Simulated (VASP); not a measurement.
**Shielding tensors and field gradients of SiC (Moissanite 3C)**

What are the shielding tensors of SiC (Moissanite 3C)? The cell is of the zinc-blende type, one of the forms listed for this formula. The start is a cell from a database of measured crystal structures.

Program: VASP 6.6.1. Level of theory: PBE; plane waves and PAW (Si, C), in the first sound run; inputs show where later runs differ. Results are calculated unless marked as measured.

This is a report of a sequence of runs, with most program output left out.

### Step 1. The structure

It takes space group F-43m (No. 216, cubic). The conventional cell has a = 4.358 Å, b = 4.358 Å, c = 4.358 Å, α = 90.00°, β = 90.00°, γ = 90.00°. Si has 4 C at 1.89 Å nearest. Nearest to C lie 4 Si at 1.89 Å. Farther neighbours are not listed.

### Step 2. Ground state

A ground-state run shows first whether the cell has a gap, which the response steps need; its size sets how fine their mesh has to be.

Input file INCAR:

```
SYSTEM = SiC
PREC = Accurate
ENCUT = 520
EDIFF = 1E-07
NELM = 100
ISMEAR = 0
SIGMA = 0.01
LREAL = .FALSE.
ALGO = Normal
GGA = PE
NBANDS = 10
LORBIT = 11
LWAVE = .FALSE.
LCHARG = .FALSE.
KPAR = 2
```

Input file POSCAR:

```
SiC
1.0
    0.0000000000      2.1790000000      2.1790000000
    2.1790000000      0.0000000000      2.1790000000
    2.1790000000      2.1790000000      0.0000000000
Si C
1 1
Direct
    0.0000000000      0.0000000000      0.0000000000
    0.7500000000      0.7500000000      0.7500000000
```

Input file KPOINTS:

```
Automatic mesh
0
Gamma
7 7 7
0 0 0
```

PAW data sets: Si and C (PBE family, release 64).

Launch:

```
$ mpirun -np 2 vasp_std
```

The job ended after 2.6 s (2 MPI ranks of AMD EPYC 7R43, shared host; peak memory 0.19 GiB).

The gap is read on the k-mesh alone, so it is an upper bound where the band edges lie off the mesh.

A gap read on the k-mesh alone can miss the band edges.

This step gave:

```yaml
free_energy_toten: -15.05 eV
fermi_energy: 8.225 eV
pressure: 3.228 GPa
gap_on_the_k_mesh: 1.595 eV
least_direct_gap_on_the_k_mesh: 4.672 eV
```

The cell has a gap of 1.60 eV on this mesh and a pressure of +3.2 GPa, which holds the misfit of the given cell and coordinates with this functional, and any error of cutoff, mesh and data sets.

### Step 3. Shielding tensors

This step: chemical shifts by linear response (GIPAW), PBE; plane waves and PAW (Si, C) (VASP 6.6.1).

LCHIMAG computes the induced currents by linear response. It needs tightly converged orbitals and a cutoff well above the default; LEFG adds the field gradients at no cost.

Input file INCAR:

```
SYSTEM = SiC
PREC = Accurate
ENCUT = 560
EDIFF = 1E-09
NELM = 100
ISMEAR = 0
SIGMA = 0.01
LREAL = .FALSE.
ALGO = Normal
GGA = PE
NBANDS = 10
LWAVE = .FALSE.
LCHARG = .FALSE.
KPAR = 2
LCHIMAG = .TRUE.
LEFG = .TRUE.
DQ = 0.001
ICHIBARE = 1
LNMR_SYM_RED = .TRUE.
```

POSCAR is that of step 2.

Input file KPOINTS:

```
Automatic mesh
0
Gamma
8 8 8
0 0 0
```

Launch:

```
$ mpirun -np 2 vasp_std
```

The job ended after 88 s (2 MPI ranks; peak memory 0.27 GiB).

This step gave:

```yaml
free_energy_toten: -15.06 eV
fermi_energy: 8.152 eV
pressure: 3.149 GPa
gap_on_the_k_mesh: 1.356 eV
least_direct_gap_on_the_k_mesh: 4.542 eV
```

Valence and core; the G = 0 term is that of a spherical sample. NMR shielding, by row:

```
atom  isotropic shielding (ppm)  span (ppm)  skew  isotropic shielding without the G = 0 term (ppm)
 Si1                      370.2           0     -                                             352.1
  C2                        158           0     -                                             139.8
```

Electric field gradients, by row:

```
atom  Vxx (V/Å²)  Vyy (V/Å²)  Vzz (V/Å²)  asymmetry
 Si1           0           0           0          -
  C2           0           0           0          -
```

### Step 4. Another functional, PAW release LDA 64

This step: chemical shifts by linear response (GIPAW), LDA; plane waves and PAW (Si, C) (VASP 6.6.1).

The functional is changed, to see how much the shieldings depend on it.

Edit INCAR of step 3 so:

```diff
@@ -9,3 +9,3 @@
 ALGO = Normal
-GGA = PE
+GGA = CA
 NBANDS = 10
```

POSCAR is that of step 3.

KPOINTS is that of step 3.

The projector-augmented-wave data sets are Si and C (LDA family, release 64).

Launch:

```
$ mpirun -np 2 vasp_std
```

Run time: 87 s. Hardware: 2 MPI ranks; peak memory 0.25 GiB; 2.9 min of CPU time.

This step gave:

```
free energy (TOTEN)            : -16.64 eV
Fermi energy                   : 8.120 eV
pressure                       : -4.106 GPa
gap on the k-mesh              : 1.304 eV
least direct gap on the k-mesh : 4.497 eV
```

Valence and core; the G = 0 term is that of a spherical sample. NMR shielding, by row:

```
atom  isotropic shielding (ppm)  span (ppm)  skew  isotropic shielding without the G = 0 term (ppm)
 Si1                      350.1           0     -                                             331.6
  C2                      153.8           0     -                                             135.4
```

Electric field gradients, by row:

```
atom  Vxx (V/Å²)  Vyy (V/Å²)  Vzz (V/Å²)  asymmetry
 Si1           0           0           0          -
  C2           0           0           0          -
```

Against the first run the largest change is -20.1 ppm, on Si1.

### Step 5. Summary

This step: chemical shifts by linear response (GIPAW), PBE, LDA; plane waves and PAW (VASP 6.6.1).

Derived from the runs above.

Isotropic shieldings. Cost is wall time times ranks on a shared host. Shieldings by setting:

```
               run  ENCUT (eV)  k mesh  Si1 a (ppm)  C2 c (ppm)  cost (core minutes)
         first run         560   8x8x8        370.2         158                 2.93
another functional         560   8x8x8        350.1       153.8                  2.9
```

### Step 6. Results

```yaml
si_isotropic_shielding: 370.2 ppm
c_isotropic_shielding: 158 ppm
```

**Reading.** At PBE the isotropic shieldings are Si 370.2 ppm; C 158 ppm. In the first run all tensors are isotropic to 0.5 ppm, as the cubic site symmetry asks. In the undistorted cell the field gradients vanish by symmetry; what its table shows is numerical noise. Against the first shielding run, the one with another functional moves the shieldings by at most 20 ppm. Shifts were not obtained, since a shift is the shielding of a reference compound, computed alike, less these values. The G = 0 term is the part set by the sample's shape, taken here for a sphere. No finer mesh was run. The cell is of the zinc-blende type, one of the forms listed for this formula. The given cell is kept, although it stands at +3.1 GPa at PBE and ENCUT = 560 eV, which holds the mismatch of the given cell with this functional and any basis-set error.

[Lines on the potential files, build, host, timing and source positions are cut from VASP's logs without a mark.]

[Logs are printed without paths, hosts, clocks, repeated set-up lines and the standing remarks that a program may print on its own settings, such as how far it seeks lower states.]

[Hosts, paths, dates, database ids (printed as entryN), source tags and the programs' standing remarks are cut or masked in the printed files.]
